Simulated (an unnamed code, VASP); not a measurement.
**Rb (bcc) in two plane-wave programs**

Aim: how closely do two programs agree when they are given the same cell, functional and k mesh? The cell is taken from a series of runs on this material, whose earlier steps may have relaxed, scaled, displaced or heated it; both programs get it as it stands.

Method: plane waves, with VASP 6.6.1 beside it; r2SCANh with an exact-exchange share of 0.1, in the unnamed code.

## (1) Starting point

It takes space group Im-3m (No. 229, cubic). The conventional cell has a = 5.731 Å, b = 5.731 Å, c = 5.731 Å, α = 90.00°, β = 90.00°, γ = 90.00°.

Coordinates:

```cif
data_structure
_symmetry_space_group_name_H-M 'Im-3m'
_symmetry_Int_Tables_number 229
_cell_length_a 5.7311
_cell_length_b 5.7311
_cell_length_c 5.7311
_cell_angle_alpha 90.000
_cell_angle_beta 90.000
_cell_angle_gamma 90.000
_cell_volume 188.24
loop_
_atom_site_label
_atom_site_type_symbol
_atom_site_symmetry_multiplicity
_atom_site_Wyckoff_symbol
_atom_site_fract_x
_atom_site_fract_y
_atom_site_fract_z
_atom_site_occupancy
Rb1 Rb 2 a 0.00000 0.00000 0.00000 1
```

## (2) VASP: single point, r2SCANh with an exact-exchange share of 0.1

With cell and atoms fixed, the geometry can't cause a difference; cores, projectors, grids and the points listed under the comparison can.

Lines of VASP's logs that name or quote its potential files are left out.

The run reads the wave functions of an earlier VASP run, which isn't shown here.

File INCAR:

```
SYSTEM = Rb
PREC = Accurate
ENCUT = 400
EDIFF = 1E-06
NELM = 100
ISMEAR = -1
SIGMA = 0.05
LREAL = .FALSE.
ALGO = Normal
LHFCALC = .TRUE.
AEXX = 0.1
METAGGA = R2SCAN
LASPH = .TRUE.
NBANDS = 10
PRECFOCK = Fast
LORBIT = 11
LWAVE = .FALSE.
LCHARG = .FALSE.
KPAR = 8
ISIF = 2
```

File POSCAR:

```
Rb
1.0
   -2.8655700350      2.8655700350      2.8655700350
    2.8655700350     -2.8655700350      2.8655700350
    2.8655700350      2.8655700350     -2.8655700350
Rb
1
Direct
    0.0000000000      0.0000000000      0.0000000000
```

File KPOINTS:

```
Automatic mesh
0
Gamma
6 6 6
0 0 0
```

PAW data sets: Rb_sv (PBE family, release 64).

The run is started by

```
mpirun -np 8 vasp_std
```

Numbers of over 12 decimals in the logs are rounded to 6 here.

The log of the run:

```text
[banner, memory and clock lines left out]
running    8 mpi-ranks, on    1 nodes
 distrk:  each k-point on    1 cores,    8 groups
 distr:  one band on    1 cores,    1 groups

 POSCAR found type information on POSCAR Rb
 POSCAR found :  1 types and       1 ions
|                                                                             |
|           W    W    AA    RRRRR   N    N  II  N    N   GGGG   !!!           |
|           W    W   A  A   R    R  NN   N  II  NN   N  G    G  !!!           |
|           W    W  A    A  R    R  N N  N  II  N N  N  G       !!!           |
|           W WW W  AAAAAA  RRRRR   N  N N  II  N  N N  G  GGG   !            |
|           WW  WW  A    A  R   R   N   NN  II  N   NN  G    G                |
|           W    W  A    A  R    R  N    N  II  N    N   GGGG   !!!           |
|                                                                             |
|     For optimal performance we recommend to set                             |
|       NCORE = 2 up to number-of-cores-per-socket                            |
|     NCORE specifies how many cores store one orbital (NPAR=cpu/NCORE).      |
|     This setting can greatly improve the performance of VASP for DFT.       |
|     The default, NCORE=1 might be grossly inefficient on modern             |
|     multi-core architectures or massively parallel machines. Do your        |
|     Unfortunately you need to use the default for GW and RPA                |
|     calculations (for HF NCORE is supported but not extensively tested      |
|     yet).                                                                   |
|                                                                             |

|                                                                             |
|               ----> ADVICE to this user running VASP <----                  |
|                                                                             |
|     You enforced a specific xc type in the INCAR file but a different       |
|     [... a line on the potential file left out ...]
|     I HOPE YOU KNOW WHAT YOU ARE DOING!                                     |
|                                                                             |

 LDA part: xc-table for (None), standard interpolation
 found WAVECAR, reading the header
 POSCAR, INCAR and KPOINTS ok, starting setup
 FFT: planning ... GRIDC
 FFT: planning ... GRID_SOFT
 FFT: planning ... GRID
 reading WAVECAR
 the WAVECAR file was read successfully
 initial charge from wavefunction
 entering main loop
       N       E                     dE             d eps       ncg     rms          rms(c)
DAV:   1    -0.127307861030E+02   -0.12731E+02   -0.29832E-01   322   0.474E+00    0.805E-01
DAV:   2    -0.127339551189E+02   -0.31690E-02   -0.15446E-02   496   0.660E-01    0.477E-01
DAV:   3    -0.127347337345E+02   -0.77862E-03   -0.52998E-04   410   0.185E-01    0.309E-01
DAV:   4    -0.127350881349E+02   -0.35440E-03   -0.20075E-04   444   0.109E-01    0.201E-01
DAV:   5    -0.127352466575E+02   -0.15852E-03   -0.55929E-05   384   0.657E-02    0.131E-01
DAV:   6    -0.127353149656E+02   -0.68308E-04   -0.23574E-05   362   0.444E-02    0.851E-02
DAV:   7    -0.127353438198E+02   -0.28854E-04   -0.95938E-06   362   0.291E-02    0.550E-02
DAV:   8    -0.127353557563E+02   -0.11937E-04   -0.42396E-06   334   0.192E-02    0.356E-02
DAV:   9    -0.127353605958E+02   -0.48395E-05   -0.19134E-06   354   0.128E-02    0.229E-02
DAV:  10    -0.127353624976E+02   -0.19018E-05   -0.83410E-07   334   0.836E-03    0.147E-02
DAV:  11    -0.127353632082E+02   -0.71057E-06   -0.37930E-07   328   0.556E-03
   1 F= -.12735363E+02 E0= -.12727716E+02  d E =-.152935E-01
```

OUTCAR, selected parts (step 2):

```text
ion  position               nearest neighbor table
   1  0.000  0.000  0.000-

  LATTYP: Found a body centered cubic cell.
 ALAT       =     5.7311400700

 Subroutine GETGRP returns: Found 48 space group operations
 (whereof 48 operations were pure point group operations)

The static configuration has the point symmetry O_h .

 Found     16 irreducible k-points:

   k-points           NKPTS =     16   k-points in BZ     NKDIM =    216   number of bands    NBANDS=     10

   dimension x,y,z NGX =    32 NGY =   32 NGZ =   32
   dimension x,y,z NGXF=    64 NGYF=   64 NGZF=   64

   ENCUT  =  400.0 eV  29.40 Ry    5.42 a.u.   8.09  8.09  8.09*2*pi/ulx,y,z

   NELECT =       9.0000    total number of electrons

 k-points in reciprocal lattice and weights: Automatic mesh
   0.00000000  0.00000000  0.00000000       0.005
   0.16666667  0.00000000  0.00000000       0.056
   0.33333333  0.00000000  0.00000000       0.056
   0.50000000  0.00000000  0.00000000       0.028
   0.16666667  0.16666667  0.00000000       0.111
   0.33333333  0.16666667  0.00000000       0.222
   0.33333333  0.33333333  0.00000000       0.037
   0.16666667  0.16666667  0.16666667       0.037
   0.33333333  0.16666667  0.16666667       0.056
[...]
0.50000000  0.50000000  0.33333333       0.056
   0.50000000  0.50000000  0.50000000       0.005

  exchange ACFDT corr.  =         0.00000000  see jH, gK, PRB 81, 115126

 average (electrostatic) potential at core
       1 -43.4850

 E-fermi :   0.0315

 k-point     1 :       0.0000    0.0000    0.0000
  band No.  band energies     occupation
      1     -31.1227      2.00000
      2     -14.2101      2.00000
      3     -14.2101      2.00000
      4     -14.2101      2.00000
      5      -2.3397      2.00000
      6       4.3337      0.00000
      7       4.3337      0.00000
      8       4.3337      0.00000
      9       5.2989      0.00000
     10       5.2989      0.00000

 k-point     2 :       0.1667    0.0000    0.0000
  band No.  band energies     occupation
      1     -31.1217      2.00000
      2     -14.2329      2.00000
      3     -14.2173      2.00000
      4     -14.2101      2.00000
      5      -1.9771      2.00000
      6       3.6069      0.00000
      7       3.8902      0.00000
      8       4.6356      0.00000
      9       5.0155      0.00000
     10       5.1624      0.00000

 k-point     3 :       0.3333    0.0000    0.0000
  band No.  band energies     occupation
      1     -31.1198      2.00000
      2     -14.2773      2.00000
      3     -14.2317      2.00000
      4     -14.2100      2.00000
      5      -0.9503      2.00000
      6       2.1481      0.00000
      7       3.3145      0.00000
      8       5.1572      0.00000
      9       5.2174      0.00000
     10       5.5000      0.00000

  Total        0.0285796      0.0285796      0.0285796      0.0000000     -0.0000000      0.0000000
  in kB        0.4864905      0.4864905      0.4864905      0.0000000     -0.0000000      0.0000000
  external PRESSURE =       0.4864905 kB  Pullay stress =       0.0000000 kB

  energy-cutoff  :      400.00
  volume of cell :       94.12
      direct lattice vectors                 reciprocal lattice vectors
    -2.865570035  2.865570035  2.865570035     0.000000000  0.174485353  0.174485353
     2.865570035 -2.865570035  2.865570035     0.174485353  0.000000000  0.174485353
     2.865570035  2.865570035 -2.865570035     0.174485353  0.174485353  0.000000000

 POSITION                                       TOTAL-FORCE (eV/Angst)
 -----------------------------------------------------------------------------------
      0.00000      0.00000      0.00000        -0.000000      0.000000     -0.000000
 -----------------------------------------------------------------------------------
    total drift:                                0.000000      0.000000      0.000000

  FREE ENERGIE OF THE ION-ELECTRON SYSTEM (eV)
  ---------------------------------------------------
  free  energy   TOTEN  =       -12.7353632082 eV

  energy  without entropy=      -12.7200697502  energy(sigma->0) =      -12.72771648

 total charge
# of ion       s       p       d       tot
------------------------------------------
    1        1.960   5.404   0.004   7.368

[... 3 further parts left out ...]
```

The run ends at a pressure of 0.05 GPa.

## (3) the unnamed code: single point, r2SCANh with an exact-exchange share of 0.1

The unnamed code runs on its default PAW (the set named soft_2) files.

The same cell, functional, mesh and smearing now go to the unnamed code.

File input.yaml:

```yaml
crystal:
  lattice:
    - [-2.865570035, 2.865570035, 2.865570035]
    - [2.865570035, -2.865570035, 2.865570035]
    - [2.865570035, 2.865570035, -2.865570035]
  atoms:
    - { symbol: Rb, position: [0.0, 0.0, 0.0] }
basis:
  ecutwfc: 500
  xc_grid: 2
hamiltonian:
  xc: r2scanh
kpoints:
  mp_grid: { grid: [6, 6, 6] }
scf:
  occupations: { method: fermi_dirac, width: 0.05 }
  max_iter: 150
output:
  forces: true
  stress: true
checkpoint:
  write: "../Rb.r2scanh.run"
  compress: false
  write_wavefunctions: false
  write_every: 100000
```

The run is started by

```
dft run input.yaml --threads 8 --pin off --max-ram 13189MiB --backend cpu --events-out ev --progress --plain --runs-dir out
```

The log of the run:

```text
Warning: output.stress: scf.convergence.dr2_threshold = 1e-7 eV (the SCF's general default) is looser than the 1e-10 eV advised for a printed stress (1e-10 eV for each atom of the cell: 1). What an SCF threshold leaves in a stress goes as its square root, and in the free energy as the threshold itself, and one threshold admits the most on a small cell: [figures from the program's tests cut] Set scf.convergence.dr2_threshold to 1e-10 eV or tighter. The threshold is an SCF's pass mark: one that does not reach it within its budget of iterations ends unconverged, or closes short of it on a stop that the run arms, and scf.convergence.dr2_threshold's page says what that costs each kind of run
Warning: output.stress: scf.exx.energy_threshold = 1e-6 eV is looser than the 1e-8 eV advised for a stress under a hybrid functional (1e-8 eV for each atom of the cell: 1). Every SCF of the exchange loop can meet its threshold on dr2 while the loop round them stops early: no threshold on dr2 bounds what that leaves in the stress. Set scf.exx.energy_threshold to 1e-8 eV or tighter. The threshold is the loop's pass mark: a loop that does not reach it within its budget of cycles ends unconverged, and scf.exx.energy_threshold's page has the law
Engine: dft, x86_64-unknown-linux-gnu
Pseudopotentials: kind: paw
Pseudopotential: Rb, paw, valence charge 9, recommended cutoff 500 eV (meta_gga), Rb.paw
Functional definition: r2SCANh
  parameter a = 0.1
  parameter k0 = 0.174
  parameter k1 = 0.065
  parameter a1 = 4.9479
  exchange = (1 - a)*r2scan_x(k0 = k0, k1 = k1, a1 = a1) + a*exact_x
  correlation = r2scan_c
Crystal: 1 atoms, lattice volume = 94.122 Å³
Basis set: ecut = 500 eV, 2347 PW (Γ), exchange–correlation on 80×80×80 points (8 copies of the dense FFT grid, shifted against one another)
Bands: 9, of which v1, the nominal top of the filled ones, is band 5 counted from 1 (4 counted from 0)
Symmetry: 48 space group operations
Space group: Im-3m (ITA 229), of the structure as read, at distance tolerance 4.5e-5 Å
k-points: 16 of 216
Non-local potential: Rb, projectors of the file, l = 0: 3, l = 1: 2, l = 2: 2
PAW form: soft (Blöchl's): semilocal exchange-correlation on the pseudo side does not see the compensation charge
PAW frozen core: Rb, regenerated for the run's functional, and the local potential with it (the file was generated under x = pbe(κ = 0.804, μ = 0.219515), c = pbe(β = 0.066725))
PAW one-centre angular grid: Rb, 302 points (default); XC on 160 Gauss nodes
Initial density: superposition of atomic densities (neutral atoms: chi_scale 0, normalization atom), corrected by the library's trained network
Initial wavefunctions: pseudopotential atomic-orbital guess
Functional: x = r2scan, c = r2scan; τ floored in thin density (d = 2e-4 eV/Å³), warm-up for x = 0.9 r2scan + 0.1 exact, c = r2scan; τ floored in thin density (d = 2e-4 eV/Å³)
SCF iter   1: F=—  HF=-3277.983415 eV  |F-HF|=—  |Δ(HF+E_count)|=         —  Δρ=2.42e-3  dr2=1.84e-3  dr2_τ=6.83e-4  ethr=1.77e-3  ⟨swp⟩=11.5  Hψ=922  notcnv=0
preconditioner: auto → none  [insulator: Δε(μ)=0.251 eV  Ē_g=3.932 eV  σ=0.050 eV  W_gap=0.55  n_scr=12 (ndim 8)  ℏωp=3.8 eV  f_vac=0.000  D(μ)=2.21/eV (n_scr^D=12)]
SCF iter   2: F=—  HF=-3277.986391 eV  |F-HF|=—  |Δ(HF+E_count)|=   2.98e-3  Δρ=1.32e-3  dr2=5.17e-4  dr2_τ=7.47e-5  ethr=2.05e-5  ⟨swp⟩=3.5  Hψ=372  notcnv=0
iter 3 solved again at ethr=2.57e-8 eV; its pass at ethr=5.75e-6 eV (dr2=2.31e-6 eV) is discarded
SCF iter   3: F=—  HF=-3277.987825 eV  |F-HF|=—  |Δ(HF+E_count)|=   1.43e-3  Δρ=4.24e-5  dr2=2.33e-6  dr2_τ=1.69e-6  ethr=2.57e-8  ⟨swp⟩=3.7  Hψ=622  notcnv=0
SCF iter   4: F=—  HF=-3277.987825 eV  |F-HF|=—  |Δ(HF+E_count)|=   4.20e-7  Δρ=1.36e-5  dr2=1.19e-7  dr2_τ=1.16e-8  ethr=2.57e-8  ⟨swp⟩=3.0  Hψ=281  notcnv=0
SCF iter   5: F=—  HF=-3277.987825 eV  |F-HF|=—  |Δ(HF+E_count)|=   2.51e-7  Δρ=1.38e-6  dr2=1.16e-9  dr2_τ=4.74e-10  ethr=1.32e-9  ⟨swp⟩=3.3  Hψ=299  notcnv=0
SCF iter   6: F=-3277.987825 eV  HF=-3277.987825 eV  |F-HF|=3.08e-10  |Δ(HF+E_count)|=   3.56e-9  Δρ=2.81e-7  dr2=4.51e-11  dr2_τ=9.51e-12  ethr=1.29e-11  ⟨swp⟩=3.8  Hψ=307  notcnv=0
SCF 1 converged in 6 iterations: F = -3277.987825 eV  dr2 = 4.51e-11
  greatest PAW one-centre occupation: 0.974 electrons in one spin orbital (limit 2), on the Rb atom at site 0 (counted from 0), in its partial waves of l = 0
Initial density: handed on by an earlier stage of this run
Initial wavefunctions: those handed on with the density
Functional: x = 0.9 r2scan + 0.1 exact, c = r2scan; τ floored in thin density (d = 2e-4 eV/Å³)
Frozen-core exchange: fock
iter 1 solved again at ethr=1.60e-8 eV; its pass at ethr=1.00e-1 eV (dr2=1.44e-6 eV) is discarded
SCF iter   1: F=—  HF=-3277.872435 eV  |F-HF|=—  |Δ(HF+E_count)|=         —  Δρ=1.29e-4  dr2=3.41e-6  dr2_τ=1.32e-5  ethr=1.60e-8  ⟨swp⟩=10.2  Hψ=1146  notcnv=0
preconditioner: auto → none  [insulator: Δε(μ)=0.342 eV  Ē_g=4.296 eV  σ=0.050 eV  W_gap=0.56  n_scr=12 (ndim 8)  ℏωp=3.8 eV  f_vac=0.000  D(μ)=2.19/eV (n_scr^D=12)]
SCF iter   2: F=—  HF=-3277.872454 eV  |F-HF|=—  |Δ(HF+E_count)|=   1.91e-5  Δρ=6.36e-5  dr2=6.60e-7  dr2_τ=5.09e-7  ethr=1.60e-8  ⟨swp⟩=3.7  Hψ=302  notcnv=0
SCF iter   3: F=-3277.872455 eV  HF=-3277.872455 eV  |F-HF|=8.92e-9  |Δ(HF+E_count)|=   1.27e-6  Δρ=8.49e-6  dr2=1.60e-8  dr2_τ=1.20e-8  ethr=7.31e-9  ⟨swp⟩=3.0  Hψ=303  notcnv=0
SCF 2 converged in 3 iterations: F = -3277.872455 eV  dr2 = 1.60e-8
hybrid outer 1: dexx = +1.330e-5 eV, tail = 8.82e-8 eV
Frozen-core exchange: fock
SCF iter   1: F=—  HF=-3277.872456 eV  |F-HF|=—  |Δ(HF+E_count)|=         —  Δρ=1.03e-5  dr2=2.09e-8  dr2_τ=1.57e-8  ethr=4.90e-9  ⟨swp⟩=6.8  Hψ=536  notcnv=0
preconditioner: auto → none  [insulator: Δε(μ)=0.343 eV  Ē_g=4.298 eV  σ=0.050 eV  W_gap=0.56  n_scr=12 (ndim 8)  ℏωp=3.8 eV  f_vac=0.000  D(μ)=2.19/eV (n_scr^D=12)]
SCF iter   2: F=-3277.872456 eV  HF=-3277.872456 eV  |F-HF|=8.61e-9  |Δ(HF+E_count)|=   8.71e-9  Δρ=5.13e-6  dr2=4.34e-9  dr2_τ=2.84e-9  ethr=2.32e-10  ⟨swp⟩=3.0  Hψ=277  notcnv=0
SCF 3 converged in 2 iterations: F = -3277.872456 eV  dr2 = 4.34e-9
  Residual-converged pass: ⟨swp⟩=3.2  Hψ=290  notcnv=0  max |occ|·‖R‖ = 2.4e-6 eV (tolerance 2.4e-6 eV)  dr2=4.39e-9  dr2_τ=2.84e-9  dr2_onsite=2.29e-9  max |Δocc| = 1.2e-12
hybrid outer 2: dexx = +3.512e-10 eV, tail = 1.90e-8 eV, Δε = 1.57e-4 eV (about 9.46e-5 eV left of the loop's levels)
hybrid SCF converged: 2 outer / 5 inner (+6 warm-up), last move |dexx| = 3.51e-10 eV, tail = 1.90e-8 eV
Stability not checked: this state was not tested for a lower state beside it, because the functional holds exact exchange (a hybrid, or Hartree-Fock), whose exchange loop this test does not read (fock_operator; see scf.lower_state_search)
Free energy (F): -3277.872456 eV
Frozen-core exchange: fock
Harris-Foulkes:  -3277.872456 eV  (|F-HF|=8.61e-9)
Internal energy: -3277.857150 eV  (E = F + TS)
E sigma→0 (E₀):  -3277.864803 eV
Entropy (-TS):   -0.015306 eV (-15.306 meV/atom)
Fermi energy:    1.895514 eV
--- Per-component energies (eV) ---
  E_band       = -131.975098
  E_kinetic    = 191.230604
  E_local      = -714.717199  (includes V_loc(G=0)·N_el)
  E_nonlocal   = 172.408508
  E_hartree    = 201.472155
  E_xc         = -111.913185
  E_vxc        = -134.449100  (∫ρ·V_xc dr)
  E_exx        = -9.192259  (= α·E_x^exact, valence–valence)
  E_paw        = -2636.561003  (= ΣΔE_a)
  E_vpaw       = -38.134557  (= ΣTr[D̂ρ^β])
  E_aug_tail   = -0.000000  (compensation charges beyond the density's cutoff)
  E_vtau       = 7.126797  (kinetic-family band-sum trace: ∫τ·v_τ [+ j·A + Jᵃ·Aᵃ] dr)
  E_ewald      = -370.318762
  E_core_change = -0.266009  (= ΣΔE_core)
  E_smearing   = -0.015306  (= −TS)
  E_closure    = -0.000000  (closes the sum)
  Σ components = -3277.872456   (vs F -3277.872456, Δ=0.00e0)
--- Forces (eV/Å), atoms counted from 1 ---
  atom   1  Rb    -0.00000000    -0.00000000     0.00000000
  max |Σ_I F_I| component: 4.93e-32 eV/Å
--- Stress (GPa, compression-positive) ---
        0.053542      -0.000000       0.000000
       -0.000000       0.053542       0.000000
       -0.000000      -0.000000       0.053542
  P = ⅓ Tr σ = 0.0535 GPa (0.535 kbar)
--- Band table (eV; the first three rows and the last of 16) ---
  k-point 0: bands = ["-29.2897", "-12.3620", "-12.3620", "-12.3620", "-0.4784", "6.1992", "6.1992"]
  k-point 1: bands = ["-29.2888", "-12.3848", "-12.3693", "-12.3620", "-0.1137", "5.4717", "5.7552"]
  k-point 2: bands = ["-29.2868", "-12.4290", "-12.3836", "-12.3620", "0.9185", "4.0141", "5.1802"]
  k-point 15: bands = ["-29.2828", "-12.4241", "-12.4241", "-12.4241", "3.4210", "3.4210", "5.4740"]
  guard bands above this table: 2 of the run's 9 bands. The solve was not asked for them (output.publish_guard_bands: true or output.eigenvalues: true publishes all)
```

It took 5.9 s on 8 threads of Intel Xeon 6975P-C (Granite Rapids), shared host.

Reading the cycles: dr2 is the Hartree energy of the density residual (eV), the measure of convergence; HF is the Harris–Foulkes estimate of the energy, which meets the free energy F at convergence.

The run ends at a pressure of 0.05 GPa.

## (4) Comparison

Known differences besides the potentials themselves: exact exchange at q = 0 is treated differently, which shows on coarse meshes; VASP keeps PBE cores, the unnamed code makes them for the functional; the cutoff is 500 eV in the unnamed code and 400 eV in VASP; VASP takes a coarser grid for exact exchange (PRECFOCK = Fast). Total energies have different zeros and are not compared.

The two programs side by side:

| quantity | unnamed code | VASP | difference |
| --- | --- | --- | --- |
| pressure (GPa) | 0.05 | 0.05 | 0.00 |

## (5) Outcome

```
difference in pressure (single point, r2SCANh with an exact-exchange share of 0.1) : 0.0049 GPa
```

The difference in pressure is 0.0049 GPa (single point, r2SCANh with an exact-exchange share of 0.1), within the 1 GPa picked in this series as the mark of a large difference. Such differences can come from data sets, numerical settings and the points named under the comparisons, not from the functional's error against experiment.

[Lines on the potential files, build, host, timing and source positions are cut from VASP's logs without a mark.]

[Logs are printed without paths, hosts, clocks, repeated set-up lines and the standing remarks that a program may print on its own settings, such as how far it seeks lower states.]

[Hosts, paths, dates, database ids (printed as entryN), source tags and the programs' standing remarks are cut or masked in the printed files.]

[VASP runs that did not converge can be left out without a line of their own.]
